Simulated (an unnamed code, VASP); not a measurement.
# Cross-check of TaC between VASP and the unnamed code

Wanted: the spread between two codes on one cell, functional and k mesh. The structure shown is the end of the unnamed-code relaxation below.

Program: the unnamed code. Level of theory: plane waves, with VASP 6.6.1 beside it; RPBE. Results are calculated unless marked as measured.

**1. Starting point**

Symmetry: Fm-3m, No. 225, cubic system. Conventional cell: a = 4.486 Å, b = 4.486 Å, c = 4.486 Å, α = 90.00°, β = 90.00°, γ = 90.00°. Nearest to Ta lie 6 C at 2.24 Å. Nearest to C lie 6 Ta at 2.24 Å. Farther neighbours are not listed.

**2. The unnamed code: relaxation, RPBE**

The unnamed code runs on its default PAW (the set named soft_2) files.

This run makes the geometry at which the two programs are then compared.

File input.yaml:

```yaml
crystal:
  lattice:
    - [0.0, 2.247418617, 2.247418617]
    - [2.247418617, 0.0, 2.247418617]
    - [2.247418617, 2.247418617, 0.0]
  atoms:
    - { symbol: Ta, position: [0.0, 0.0, 0.0] }
    - { symbol: C, position: [0.5, 0.5, 0.5] }
kpoints:
  mp_grid: { grid: [16, 16, 16] }
hamiltonian:
  xc: rpbe
scf:
  occupations: { method: methfessel_paxton, width: 0.2 }
output:
  forces: true
  stress: true
  eigenvalues: true
relax:
  adjacent_minimum: "off"
  f_tol: 0.001
  max_steps: 60
  cell: { stress_tol: 0.05, p_target: 2.0 }
```

Command:

```sh
$ dft run input.yaml --threads 4 --pin off --max-ram 8192MiB --backend cpu --events-out ev --progress --plain --runs-dir out
```

Numbers of over 12 decimals in the logs are rounded to 6 here.

What it wrote:

```text
Engine: dft, aarch64-unknown-linux-gnu
Pseudopotentials: kind: paw
Pseudopotential: Ta, paw, valence charge 13, recommended cutoff 420 eV (normal), Ta.paw
Pseudopotential: C, paw, valence charge 4, recommended cutoff 420 eV (normal), C.paw
Functional definition: RPBE
  parameter kappa = 0.804
  parameter beta = 0.066725
  exchange = rpbe_x(kappa = kappa, mu = beta*pi^2/3)
  correlation = pbe_c(beta = beta)
Crystal: 2 atoms, lattice volume = 22.703 Å³
Basis set: ecut = 420 eV, 459 PW (Γ), exchange–correlation on 48×48×48 points (8 copies of the dense FFT grid, shifted against one another)
Bands: 13, of which v1, the nominal top of the filled ones, is band 9 counted from 1 (8 counted from 0)
Symmetry: 48 space group operations
Space group: Fm-3m (ITA 225), of the structure as read, at distance tolerance 2.8e-5 Å
k-points: 145 of 4096
Non-local potential: Ta, projectors of the file, l = 0: 3, l = 1: 2, l = 2: 2, l = 3: 1
Non-local potential: C, projectors of the file, l = 0: 2, l = 1: 2, l = 2: 1
PAW form: soft (Blöchl's): semilocal exchange-correlation on the pseudo side does not see the compensation charge
PAW frozen core: Ta, regenerated for the run's functional, and the local potential with it (the file was generated under x = pbe(κ = 0.804, μ = 0.219515), c = pbe(β = 0.066725))
PAW frozen core: C, regenerated for the run's functional, and the local potential with it (the file was generated under x = pbe(κ = 0.804, μ = 0.219515), c = pbe(β = 0.066725))
PAW one-centre angular grid: Ta, 590 points (default); XC on 64 Gauss nodes
PAW one-centre angular grid: C, 110 points (default); XC on 64 Gauss nodes
Initial density: superposition of atomic densities (neutral atoms: chi_scale 0, normalization atom), corrected by the library's trained network
Initial wavefunctions: pseudopotential atomic-orbital guess
Functional: x = rpbe, c = pbe(β = 0.066725)
SCF iter   1: F=—  HF=-10198.172759 eV  |F-HF|=—  |Δ(HF+E_count)|=         —  Δρ=2.84e-3  dr2=8.06e-4  ethr=1.77e-3  ⟨swp⟩=5.3  Hψ=9397  notcnv=0
preconditioner: auto → none  [metal: Δε(μ)=0.050 eV  Ē_g=10.113 eV  σ=0.200 eV  W_gap=0.21  n_scr=8 (ndim 8)  ℏωp=23.4 eV  f_vac=0.000  D(μ)=0.31/eV (n_scr^D=0)  sad-step TF]
SCF iter   2: F=—  HF=-10198.172755 eV  |F-HF|=—  |Δ(HF+E_count)|=   3.62e-6  S|Δr|=    0.00e0  Δρ=1.84e-3  dr2=4.63e-4  ethr=4.74e-6  ⟨swp⟩=2.3  Hψ=3764  notcnv=0
SCF iter   3: F=—  HF=-10198.172804 eV  |F-HF|=—  |Δ(HF+E_count)|=   4.84e-5  S|Δr|=    0.00e0  Δρ=3.08e-4  dr2=1.25e-5  ethr=2.73e-6  ⟨swp⟩=2.5  Hψ=2419  notcnv=0
SCF iter   4: F=—  HF=-10198.172798 eV  |F-HF|=—  |Δ(HF+E_count)|=   5.74e-6  S|Δr|=    0.00e0  Δρ=7.74e-5  dr2=2.99e-7  ethr=7.37e-8  ⟨swp⟩=2.0  Hψ=2983  notcnv=0
SCF iter   5: F=-10198.172798 eV  HF=-10198.172798 eV  |F-HF|=1.63e-8  |Δ(HF+E_count)|=   2.73e-7  S|Δr|=    0.00e0  Δρ=1.32e-5  dr2=7.47e-9  ethr=5.88e-10  ⟨swp⟩=5.7  Hψ=8301  notcnv=0
SCF 1 converged in 5 iterations: F = -10198.172798 eV  dr2 = 7.47e-9
  greatest PAW one-centre occupation: 0.999 electrons in one spin orbital (limit 2), on the Ta atom at site 0 (counted from 0), in its partial waves of l = 0
relax step   1: F+E_penalty+E_count = -10198.17279830 eV  Δ(F+E_penalty+E_count) = +0.000e0 eV  max|allowed force component| = 2.117e-29 eV/Å  Δτ_max = 0.0000 Å  P = -0.000 GPa  Ω = 22.703 Å³  (5 SCF iters, dr2 threshold 1.00e-7 eV, accepted)
[...]
relax step   2: F+E_penalty+E_count = -10198.17078305 eV  Δ(F+E_penalty+E_count) = +2.015e-3 eV  max|allowed force component| = 3.221e-30 eV/Å  Δτ_max = 0.0000 Å  P = +3.327 GPa  Ω = 22.469 Å³  energy of the carried Pulay correction = +3.864e-4 eV  (4 SCF iters, dr2 threshold 2.00e-7 eV, accepted)
[...]
relax step   3: F+E_penalty+E_count = -10198.17216223 eV  Δ(F+E_penalty+E_count) = -1.379e-3 eV  max|allowed force component| = 1.660e-30 eV/Å  Δτ_max = 0.0000 Å  P = +1.986 GPa  Ω = 22.562 Å³  energy of the carried Pulay correction = +2.328e-4 eV  (4 SCF iters, dr2 threshold 2.00e-7 eV, accepted)
[...]
relax step   4: F+E_penalty+E_count = -10198.17194309 eV  Δ(F+E_penalty+E_count) = +2.191e-4 eV  max|allowed force component| = 4.043e-30 eV/Å  Δτ_max = 0.0000 Å  P = +1.974 GPa  Ω = 22.562 Å³  stress off target by 2.57e-2 GPa  SCF on the basis re-selected at this cell (its energy is not comparable with the rows above)  (4 SCF iters)
basis re-selected at this cell: Δ(F+E_penalty+E_count) = +2.191e-4 eV, ΔP = -0.012 GPa vs the last step (what re-selecting the basis moved, of the pressure what is left beyond the Pulay correction that the steps carried, after the strain that the cell walked since its last selection, with what the two solves' SCF thresholds leave and, on support functions, any second-order correction that the steps lacked; it is no m [...]
SCF converged after 4 iterations
Stability not checked: this state was not tested for a lower state beside it, because cold or Methfessel-Paxton smearing, or corrected tetrahedra, fill the levels in a way that the test cannot read (fill_not_monotonic; see scf.lower_state_search)
Free energy (F): -10198.171943 eV
Harris-Foulkes:  -10198.171943 eV  (|F-HF|=5.46e-12)
Internal energy: -10198.175207 eV  (E = F + TS)
E sigma→0 (E₀):  -10198.172759 eV
Entropy (-TS):   0.003264 eV (1.632 meV/atom)
Fermi energy:    19.684037 eV
--- Per-component energies (eV) ---
  E_band       = -70.044043
  E_kinetic    = 455.724221
  E_local      = -563.568929  (includes V_loc(G=0)·N_el)
  E_nonlocal   = 39.214288
  E_hartree    = 191.152738
  E_xc         = -268.157346
  E_vxc        = -265.256373  (∫ρ·V_xc dr)
  E_paw        = -8509.117437  (= ΣΔE_a)
  E_vpaw       = -118.462874  (= ΣTr[D̂ρ^β])
  E_aug_tail   = 0.000189  (compensation charges beyond the density's cutoff)
  E_ewald      = -1543.380289
  E_core_change = -0.042641  (= ΣΔE_core)
  E_smearing   = 0.003264  (= −TS)
  E_closure    = -0.000000  (closes the sum)
  Σ components = -10198.171943   (vs F -10198.171943, Δ=0.00e0)
--- Forces (eV/Å), atoms counted from 1 ---
  atom   1  Ta    -0.00000000     0.00000000     0.00000000
  atom   2  C      0.00000000    -0.00000000     0.00000000
  max |Σ_I F_I| component: 6.11e-30 eV/Å
--- Stress (GPa, compression-positive) ---
        1.974278      -0.000000      -0.000000
       -0.000000       1.974278      -0.000000
       -0.000000      -0.000000       1.974278
  P = ⅓ Tr σ = 1.9743 GPa (19.743 kbar)
--- Band table (eV; the first three rows and the last of 145) ---
  k-point 0: bands = [... 5 lower, 18.4095, 18.4095, 18.4095, 19.2078, 19.2078, 19.2078, 20.3358, 20.3358]
  k-point 1: bands = [... 5 lower, 17.8030, 18.1405, 18.1405, 18.8763, 18.8763, 19.5752, 21.1504, 21.1504]
  k-point 2: bands = [... 5 lower, 16.7730, 17.2769, 17.2769, 19.0556, 19.0556, 19.9825, 22.4639, 22.4639]
  k-point 144: bands = [... 5 lower, 14.4800, 14.7334, 14.7334, 21.2763, 21.2763, 23.7002, 24.5252, 25.8431]
--- Relaxed structure (3 steps of the walk, 3 accepted, 1 SCFs on fresh bases) ---
  F+E_penalty+E_count = -10198.17194309 eV   max|allowed force component| = 4.043e-30 eV/Å   (the final SCF, on the basis selected at the relaxed cell)
  cell:  # Å, volume = 22.5620 Å³
    - [0, 2.242758, 2.242758]
    - [2.242758, 0, 2.242758]
    - [2.242758, 2.242758, 0]
  atoms:
    - { symbol: Ta, position: [0, 0, 0] }
    - { symbol: C, position: [0.5, 0.5, 0.5] }
```

It took 2.7 s on 4 threads of Arm Neoverse V2, shared host; peak memory 0.34 GiB.

**3. VASP: single point, RPBE, pair 1**

The same cell, functional, mesh and smearing now go to VASP, with its own data sets.

Lines of VASP's logs that name or quote its potential files are left out.

File INCAR:

```
SYSTEM = TaC
PREC = Accurate
ENCUT = 600
EDIFF = 1E-06
NELM = 120
ISMEAR = 1
SIGMA = 0.2
LREAL = .FALSE.
ALGO = Normal
GGA = RP
NBANDS = 13
LASPH = .TRUE.
LORBIT = 11
LWAVE = .FALSE.
LCHARG = .FALSE.
ISIF = 2
GGA_COMPAT = .FALSE.
```

File POSCAR:

```
TaC
1.0
    0.0000000000      2.2427582730      2.2427582730
    2.2427582730      0.0000000000      2.2427582730
    2.2427582730      2.2427582730      0.0000000000
Ta C
1 1
Direct
    0.0000000000      0.0000000000      0.0000000000
    0.5000000000      0.5000000000      0.5000000000
```

File KPOINTS:

```
Automatic mesh
0
Gamma
16 16 16
0 0 0
```

The projector-augmented-wave data sets are Ta_pv and C (PBE family, release 64).

Command:

```sh
$ mpirun -np 1 vasp_std
```

What it wrote:

```text
[banner, memory and clock lines left out]
running    1 mpi-ranks, on    1 nodes
 distrk:  each k-point on    1 cores,    1 groups
 distr:  one band on    1 cores,    1 groups

 POSCAR found type information on POSCAR TaC
 POSCAR found :  2 types and       2 ions
|                                                                             |
|               ----> ADVICE to this user running VASP <----                  |
|                                                                             |
|     You enforced a specific xc type in the INCAR file but a different       |
|     [... a line on the potential file left out ...]
|     I HOPE YOU KNOW WHAT YOU ARE DOING!                                     |
|                                                                             |

 LDA part: xc-table for (Slater+PW92), standard interpolation
 POSCAR, INCAR and KPOINTS ok, starting setup
 FFT: planning ... GRIDC
 FFT: planning ... GRID_SOFT
 FFT: planning ... GRID
 WAVECAR not read
 entering main loop
       N       E                     dE             d eps       ncg     rms          rms(c)
DAV:   1     0.878287488584E+02    0.87829E+02   -0.85887E+03  3770   0.126E+03
DAV:   2    -0.215347269435E+02   -0.10936E+03   -0.10450E+03  4640   0.315E+02
DAV:   3    -0.245980627283E+02   -0.30633E+01   -0.30375E+01  4549   0.469E+01
DAV:   4    -0.246198276218E+02   -0.21765E-01   -0.21750E-01  4210   0.433E+00
DAV:   5    -0.246199752868E+02   -0.14767E-03   -0.14766E-03  4566   0.329E-01    0.235E+01
DAV:   6    -0.212675923571E+02    0.33524E+01   -0.90683E+00  4324   0.267E+01    0.856E+00
DAV:   7    -0.212469705108E+02    0.20622E-01   -0.42713E-01  4165   0.509E+00    0.566E+00
DAV:   8    -0.212280249067E+02    0.18946E-01   -0.11008E-01  4480   0.269E+00    0.122E+00
DAV:   9    -0.212215872071E+02    0.64377E-02   -0.16539E-02  4325   0.854E-01    0.131E-01
DAV:  10    -0.212216627886E+02   -0.75582E-04   -0.83149E-04  4443   0.341E-01    0.412E-02
DAV:  11    -0.212216305801E+02    0.32209E-04   -0.62839E-05  4540   0.823E-02    0.115E-02
DAV:  12    -0.212216292366E+02    0.13435E-05   -0.90354E-06  4325   0.265E-02    0.380E-03
DAV:  13    -0.212216284950E+02    0.74162E-06   -0.16034E-07  2005   0.413E-03
   1 F= -.21221628E+02 E0= -.21222701E+02  d E =0.321893E-02
```

(Part 1 of 2 ends here.)

[Lines on the potential files, build, host, timing and source positions are cut from VASP's logs without a mark.]

[Logs are printed without paths, hosts, clocks, repeated set-up lines and the standing remarks that a program may print on its own settings, such as how far it seeks lower states.]

[Hosts, paths, dates, database ids (printed as entryN), source tags and the programs' standing remarks are cut or masked in the printed files.]

[VASP runs that did not converge can be left out without a line of their own.]
